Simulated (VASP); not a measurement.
# CdAg3 (Pm-3m) in VASP: notebook

The runs below take CdAg3 through single point, with r2SCAN.

Program: VASP 6.6.1. These are calculated values, not measurements. Logs are shortened: lines on timing, memory, paths and dates and some standing lists are left out, and cuts for length are marked.

## (1) Starting point

Symmetry: Pm-3m, No. 221, cubic system. Conventional cell: a = 4.156 Å, b = 4.156 Å, c = 4.156 Å, α = 90.00°, β = 90.00°, γ = 90.00°. Cd (site symmetry m-3m) is surrounded by 12 Ag at 2.94 Å. Ag (site symmetry 4/mmm) is surrounded by 4 Cd at 2.94 Å and 8 Ag at 2.94 Å.

The cell comes from a database or a generator and needn't be the stable form of this composition.

## (2) Single point, r2SCAN

Contents of POSCAR:

```
CdAg3
1.0
    4.1556141853      0.0000000000      0.0000000000
    0.0000000000      4.1556141853      0.0000000000
    0.0000000000      0.0000000000      4.1556141853
Cd Ag
1 3
Direct
    0.0000000000      0.0000000000      0.0000000000
    0.0000000000      0.5000000000      0.5000000000
    0.5000000000      0.0000000000      0.5000000000
    0.5000000000      0.5000000000      0.0000000000
```

Contents of INCAR.step1:

```
SYSTEM = CdAg3
PREC     = Accurate       ! precision mode
ENCUT    = 520            ! plane-wave cutoff, eV
ISMEAR   = 0              ! smearing method
SIGMA    = 0.1            ! smearing width, eV
LREAL    = .False.        ! projectors in reciprocal space
LASPH    = .True.         ! aspherical terms in the spheres
NELM     = 100            ! most SCF steps
NBANDS   = 30             ! bands
GGA      = PE             ! functional
ALGO     = Normal         ! electronic algorithm
EDIFF    = 1E-4           ! SCF threshold, eV
LWAVE    = .True.         ! write WAVECAR
LCHARG   = .False.        ! write CHGCAR
```

Contents of INCAR.step2:

```
SYSTEM = CdAg3
PREC     = Accurate       ! precision mode
ENCUT    = 520            ! plane-wave cutoff, eV
EDIFF    = 1E-6           ! SCF threshold, eV
ISMEAR   = 0              ! smearing method
SIGMA    = 0.1            ! smearing width, eV
LREAL    = .False.        ! projectors in reciprocal space
LASPH    = .True.         ! aspherical terms in the spheres
NELM     = 100            ! most SCF steps
ALGO     = Normal         ! electronic algorithm
ISIF     = 2              ! what is computed and relaxed
LWAVE    = .False.        ! write WAVECAR
LCHARG   = .True.         ! write CHGCAR
METAGGA  = R2SCAN         ! meta-GGA
LMIXTAU  = .True.       
LELF     = .True.         ! ELF
LVHAR    = .True.       
NBANDS   = 30             ! bands
ISTART   = 1
```

Contents of KPOINTS:

```
regular mesh
0
Gamma
  10 10 10
  0 0 0
```

Potentials or basis: VASP PAW PBE potentials, release 64 (Cd, Ag).

Command:

```sh
cat potpaw_PBE.64/Cd/POTCAR potpaw_PBE.64/Ag/POTCAR > POTCAR
cp INCAR.step1 INCAR
mpirun -np 1 vasp_std > vasp.out
cp INCAR.step2 INCAR
mpirun -np 1 vasp_std > vasp.out
```

OUTCAR:

```text
SYSTEM = CdAg3
   PREC = Accurate
   ENCUT = 520
   EDIFF = 1E-6
   ISMEAR = 0
   LREAL = .False.
   LASPH = .True.
   NELM = 100
   ISIF = 2
   METAGGA = R2SCAN
   ISTART = 1

 ion  position               nearest neighbor table
   1  0.000  0.000  0.000-   2 2.94   3 2.94   4 2.94   2 2.94   3 2.94   2 2.94   4 2.94   2 2.94
                             3 2.94   4 2.94   3 2.94   4 2.94
   2  0.000  0.500  0.500-   1 2.94   3 2.94   4 2.94   1 2.94   4 2.94   1 2.94   3 2.94   1 2.94
                             3 2.94   4 2.94   4 2.94   3 2.94
   3  0.500  0.000  0.500-   1 2.94   2 2.94   4 2.94   1 2.94   4 2.94   2 2.94   4 2.94   4 2.94
                             1 2.94   2 2.94   1 2.94   2 2.94
   4  0.500  0.500  0.000-   1 2.94   2 2.94   3 2.94   2 2.94   3 2.94   1 2.94   3 2.94   3 2.94
                             1 2.94   2 2.94   2 2.94   1 2.94

  LATTYP: Found a simple cubic cell.
 ALAT       =     4.1556141853

  Lattice vectors:

 A1 = (   4.1556141853,   0.0000000000,   0.0000000000)
 A2 = (   0.0000000000,   4.1556141853,   0.0000000000)
 A3 = (   0.0000000000,   0.0000000000,   4.1556141853)

Analysis of symmetry for initial positions (statically):
=====================================================================
 Subroutine PRICEL returns:
 Original cell was already a primitive cell.

 Routine SETGRP: Setting up the symmetry group for a
 simple cubic supercell.

 Subroutine GETGRP returns: Found 48 space group operations
 (whereof 48 operations were pure point group operations)
 out of a pool of 48 trial point group operations.

The static configuration has the point symmetry O_h .

Analysis of symmetry for dynamics (positions and initial velocities):
=====================================================================
 Subroutine PRICEL returns:
 Original cell was already a primitive cell.

 Routine SETGRP: Setting up the symmetry group for a
 simple cubic supercell.

 Subroutine GETGRP returns: Found 48 space group operations
 (whereof 48 operations were pure point group operations)
 out of a pool of 48 trial point group operations.

The dynamic configuration has the point symmetry O_h .

 Subroutine INISYM returns: Found 48 space group operations
 (whereof 48 operations are pure point group operations),
 and found     1 'primitive' translations

----------------------------------------------------------------------------------------

                                     Primitive cell

  volume of cell :      71.7638

  direct lattice vectors                    reciprocal lattice vectors
     4.155614185  0.000000000  0.000000000     0.240638316  0.000000000  0.000000000
     0.000000000  4.155614185  0.000000000     0.000000000  0.240638316  0.000000000
     0.000000000  0.000000000  4.155614185     0.000000000  0.000000000  0.240638316

  length of vectors
     4.155614185  4.155614185  4.155614185     0.240638316  0.240638316  0.240638316

  position of ions in fractional coordinates (direct lattice)
     0.000000000  0.000000000  0.000000000
     0.000000000  0.500000000  0.500000000
     0.500000000  0.000000000  0.500000000
     0.500000000  0.500000000  0.000000000

  ion indices of the primitive-cell ions
   primitive index   ion index
                 1           1
                 2           2
                 3           3
                 4           4

----------------------------------------------------------------------------------------

 KPOINTS: regular mesh

Automatic generation of k-mesh.
 Grid dimensions read from file:
 generate k-points for:   10   10   10

 Generating k-lattice:

  Cartesian coordinates                     Fractional coordinates (reciprocal lattice)
     0.024063832  0.000000000  0.000000000     0.100000000  0.000000000  0.000000000
     0.000000000  0.024063832  0.000000000     0.000000000  0.100000000  0.000000000
     0.000000000  0.000000000  0.024063832     0.000000000  0.000000000  0.100000000

  Length of vectors
     0.024063832  0.024063832  0.024063832

  Shift w.r.t. Gamma in fractional coordinates (k-lattice)
     0.000000000  0.000000000  0.000000000

 Subroutine IBZKPT returns following result:
 ===========================================

 Found     56 irreducible k-points:

 Following reciprocal coordinates:
            Coordinates               Weight
  0.000000  0.000000  0.000000      1.000000
  0.100000  0.000000  0.000000      6.000000
  0.200000  0.000000  0.000000      6.000000
  0.300000  0.000000  0.000000      6.000000
  0.400000  0.000000  0.000000      6.000000
  0.500000  0.000000  0.000000      3.000000
[... 16 lines left out ...]
  0.200000  0.100000  0.100000     24.000000
  0.300000  0.100000  0.100000     24.000000
 [... further k-points ...]
   k-points           NKPTS =     56   k-points in BZ     NKDIM =     56   number of bands    NBANDS=     30
   number of dos      NEDOS =    301   number of ions     NIONS =      4
   total plane-waves  NPLWV =  32768
   dimension x,y,z NGX =    32 NGY =   32 NGZ =   32
   dimension x,y,z NGXF=    64 NGYF=   64 NGZF=   64
   ions per type =               1   3
   NGX,Y,Z   is equivalent  to a cutoff of  12.80, 12.80, 12.80 a.u.
   NGXF,Y,Z  is equivalent  to a cutoff of  25.60, 25.60, 25.60 a.u.
 SYSTEM =  CdAg3
   PREC   = accura    normal or accurate (medium, high low for compatibility)
   ISTART =      1    job   : 0-new  1-cont  2-samecut
   ICHARG =      0    charge: 1-file 2-atom 10-const
   ISPIN  =      1    spin polarized calculation?
   LNONCOLLINEAR =      F non collinear calculations
   LSORBIT =      F    spin-orbit coupling
   LASPH  =      T    aspherical Exc in radial PAW
   ENCUT  =  520.0 eV  38.22 Ry    6.18 a.u.   7.73  7.73  7.73*2*pi/ulx,y,z
   NELM   =    100;   NELMIN=  2; NELMDL=  0     # of ELM steps
   EDIFF  = 0.1E-05   stopping-criterion for ELM
   LREAL  =      F    real-space projection
   EDIFFG = 0.1E-04   stopping-criterion for IOM
   NSW    =      0    number of steps for IOM
   IBRION =     -1    ionic relax: 0-MD 1-quasi-New 2-CG
   NFREE  =      0    steps in history (QN), initial steepest desc. (CG)
   ISIF   =      2    stress and relaxation
   ISYM   =      2    0-nonsym 1-usesym 2-fastsym
   POTIM  = 0.5000    time-step for ionic-motion
   TEBEG  =    0.0;   TEEND  =   0.0 temperature during run
   PSTRESS=    0.0 pullay stress
   NELECT =      45.0000    total number of electrons
   NUPDOWN=      -1.0000    fix difference up-down
   EMIN   =  10.00;   EMAX   =-10.00  energy-range for DOS
   EFERMI =   0.00;   METHOD = LEGACY
   ISMEAR =     0;   SIGMA  =   0.10  broadening in eV -4-tet -1-fermi 0-gaus
   EFERMI_NEDOS =   21; number of points for ismear=-14 and -15
   IALGO  =     38    algorithm
   IMIX   =      4    mixing-type and parameters
     AMIX     =   0.40;   BMIX     =  1.00
     AMIX_MAG =   1.60;   BMIX_MAG =  1.00
  volume/ion in A,a.u.               =      17.94       121.07
  Fermi-wavevector in a.u.,A,eV,Ry     =   1.401233  2.647947 26.714424  1.963455
  Thomas-Fermi vector in A             =   2.524115
   LORBIT       =      0    0 simple, 1 ext, 2 COOP (PROOUT), +10 PAW based schemes
   METAGGA = R2SCAN    functional components
   LHFCALC =     F    Hartree Fock is set to
   AEXX    =    0.0000 exact exchange contribution
   IVDW    =     0    specifies the selected vdW correction
   LEPSILON=     F    determine dielectric tensor
   LRPA    =     F    only Hartree local field effects (RPA)
 non-spin polarized calculation
 Gauss-broadening in eV      SIGMA  =   0.10
  energy-cutoff  :      520.00
  volume of cell :       71.76
 maximum number of plane-waves:      1956
 NGX is ok and might be reduce to    32
   NGX = 15   NGY = 15   NGZ = 15

 number of electron      45.0000026 magnetization

 Free energy of the ion-electron system (eV)
  ---------------------------------------------------
  ext. energy  EPLUGINS =         0.00000000
  ---------------------------------------------------
  free energy    TOTEN  =       -84.37779447 eV

  energy without entropy =      -84.37461288  energy(sigma->0) =      -84.37620368

 E-fermi :   6.9382     XC(G=0): -12.7406

 val. band max:        6.8265935290   @ k =   0.2000   0.2000   0.1000
 cond. band min:       6.9722762937   @ k =   0.2000   0.2000   0.2000
 fundamental gap:      0.1456827647
 Fermi energy:         6.9381680532

 k-point     1 :       0.0000    0.0000    0.0000
  band No.  band energies     occupation
      1      -2.6369      2.00000
      2      -2.6369      2.00000
      3      -2.5078      2.00000
      4      -2.5078      2.00000
      5      -2.5078      2.00000
      6      -1.5907      2.00000
[... 22 lines left out ...]
     29      16.7364      0.00000
     30      16.7364      0.00000

 k-point     2 :       0.1000    0.0000    0.0000
  band No.  band energies     occupation
      1      -2.6231      2.00000
      2      -2.6110      2.00000
      3      -2.5023      2.00000
      4      -2.4940      2.00000
      5      -2.4940      2.00000
      6      -1.4883      2.00000
[... 22 lines left out ...]
     29      16.5298      0.00000
     30      16.5298      0.00000

 k-point     3 :       0.2000    0.0000    0.0000
  band No.  band energies     occupation
      1      -2.5867      2.00000
      2      -2.5428      2.00000
      3      -2.4878      2.00000
      4      -2.4568      2.00000
      5      -2.4568      2.00000
      6      -1.1839      2.00000
[... 22 lines left out ...]
     29      15.6609      0.00000
     30      15.7647      0.00000

 k-point     4 :       0.3000    0.0000    0.0000
  band No.  band energies     occupation
      1      -2.5416      2.00000
      2      -2.4697      2.00000
      3      -2.4576      2.00000
      4      -2.4087      2.00000
      5      -2.4087      2.00000
      6      -0.6942      2.00000
[... 616 lines left out ...]
     29      15.7406      0.00000
     30      15.7406      0.00000

 k-point    23 :       0.2000    0.1000    0.1000
  band No.  band energies     occupation
      1      -2.5542      2.00000
      2      -2.5205      2.00000
      3      -2.4617      2.00000
      4      -2.4458      2.00000
      5      -2.4441      2.00000
      6      -0.9860      2.00000
[... 22 lines left out ...]
     29      15.2059      0.00000
     30      16.1441      0.00000

 k-point    24 :       0.3000    0.1000    0.1000
  band No.  band energies     occupation
      1      -2.5146      2.00000
      2      -2.4645      2.00000
      3      -2.4238      2.00000
      4      -2.4065      2.00000
      5      -2.4045      2.00000
      6      -0.5140      2.00000
[... 22 lines left out ...]
     29      16.5381      0.00000
     30      16.7596      0.00000

 [... further k-points ...]
[... 5 lines left out ...]
  --------------------------------------------------------------------------------------
  -------------------------------------------------------------------------------------
  Total        0.1464296      0.1464296      0.1464296      0.0000000      0.0000000     -0.0000000
  in kB        3.2691422      3.2691422      3.2691422      0.0000000      0.0000000     -0.0000000
  external PRESSURE =       3.2691422 kB  Pullay stress =       0.0000000 kB

 VOLUME and BASIS-vectors are now :
 -----------------------------------------------------------------------------
  energy-cutoff  :      520.00
  volume of cell :       71.76
      direct lattice vectors                 reciprocal lattice vectors
     4.155614185  0.000000000  0.000000000     0.240638316  0.000000000  0.000000000
     0.000000000  4.155614185  0.000000000     0.000000000  0.240638316  0.000000000
     0.000000000  0.000000000  4.155614185     0.000000000  0.000000000  0.240638316

 POSITION                                       TOTAL-FORCE (eV/Angst)
 -----------------------------------------------------------------------------------
      0.00000      0.00000      0.00000         0.000000      0.000000      0.000000
      0.00000      2.07781      2.07781         0.000000      0.000000      0.000000
      2.07781      0.00000      2.07781         0.000000      0.000000      0.000000
      2.07781      2.07781      0.00000         0.000000      0.000000      0.000000
 -----------------------------------------------------------------------------------
    total drift:                                0.000000     -0.000000     -0.000000

  FREE ENERGIE OF THE ION-ELECTRON SYSTEM (eV)
  ---------------------------------------------------
  free  energy   TOTEN  =       -84.3777944719 eV

  energy  without entropy=      -84.3746128800  energy(sigma->0) =      -84.37620368
```

Run time: 7.2 min. Hardware: 1 thread of AMD EPYC 7R43 (Zen 3), shared host; peak memory 0.22 GiB.

Results:

```yaml
Free_energy: -84.3778 eV
Pressure: 0.3 GPa
Band_gap_on_the_k_mesh: none (metal or under the smearing width)
```

Levels at points of the mesh, in eV from the Fermi level:
```tsv
k point	band 20	band 21	band 22	band 23	band 24	band 25
(0.00, 0.00, 0.00)	-3.33	-3.33	0.87	0.87	0.87	5.08
(0.50, 0.00, 0.00)	-4.28	-3.93	-3.33	4.80	4.80	5.22
(0.50, 0.50, 0.00)	-4.26	-2.11	-1.84	-1.24	-1.24	7.63
(0.50, 0.50, 0.50)	-3.55	-1.26	-1.26	-1.26	-0.45	1.59
```

Caveat: the PAW data sets were made with another functional, which shifts forces and pressure a little.

## (3) Single point, r2SCAN

POSCAR is that of step 2.

Contents of INCAR.step1:

```
SYSTEM = CdAg3
PREC = Accurate ; ENCUT = 520
ISMEAR = 0 ; SIGMA = 0.1
LREAL = .FALSE. ; LASPH = .TRUE.
NELM = 100 ; NBANDS = 30
GGA = PE ; ALGO = Normal
EDIFF = 1E-4 ; LWAVE = .TRUE.
LCHARG = .FALSE.
```

Contents of INCAR.step2:

```
SYSTEM = CdAg3
PREC = Accurate ; ENCUT = 520
EDIFF = 1E-6 ; ISMEAR = 0
SIGMA = 0.1 ; LREAL = .FALSE.
LASPH = .TRUE. ; NELM = 100
ALGO = Normal ; ISIF = 2
LWAVE = .FALSE. ; LCHARG = .FALSE.
METAGGA = R2SCAN ; LMIXTAU = .TRUE.
NBANDS = 30 ; ISTART = 1
```

Contents of KPOINTS:

```
regular mesh
0
G
  10 10 10
  0 0 0
```

Potentials or basis: VASP PAW PBE potentials, release 64 (Cd, Ag).

Command:

```sh
cat potpaw_PBE.64/Cd/POTCAR potpaw_PBE.64/Ag/POTCAR > POTCAR
cp INCAR.step1 INCAR
mpirun -np 1 vasp_std > vasp.out
cp INCAR.step2 INCAR
mpirun -np 1 vasp_std > vasp.out
```

Run time: 6.5 min. Hardware: 1 thread of AMD EPYC 7R43 (Zen 3), shared host; peak memory 0.22 GiB.

It converged, with:

* Free energy: -84.3778 eV
* Pressure: 0.3 GPa
* Band gap on the k mesh: none (metal or under the smearing width)

Levels at points of the mesh, in eV from the Fermi level:
```csv
k point,band 20,band 21,band 22,band 23,band 24,band 25
"(0.00, 0.00, 0.00)",-3.33,-3.33,0.87,0.87,0.87,5.08
"(0.50, 0.00, 0.00)",-4.28,-3.93,-3.33,4.80,4.80,5.22
"(0.50, 0.50, 0.00)",-4.26,-2.11,-1.84,-1.24,-1.24,7.63
"(0.50, 0.50, 0.50)",-3.55,-1.26,-1.26,-1.26,-0.45,1.59
```

Caveat: the PAW data sets were made with another functional, which shifts forces and pressure a little.
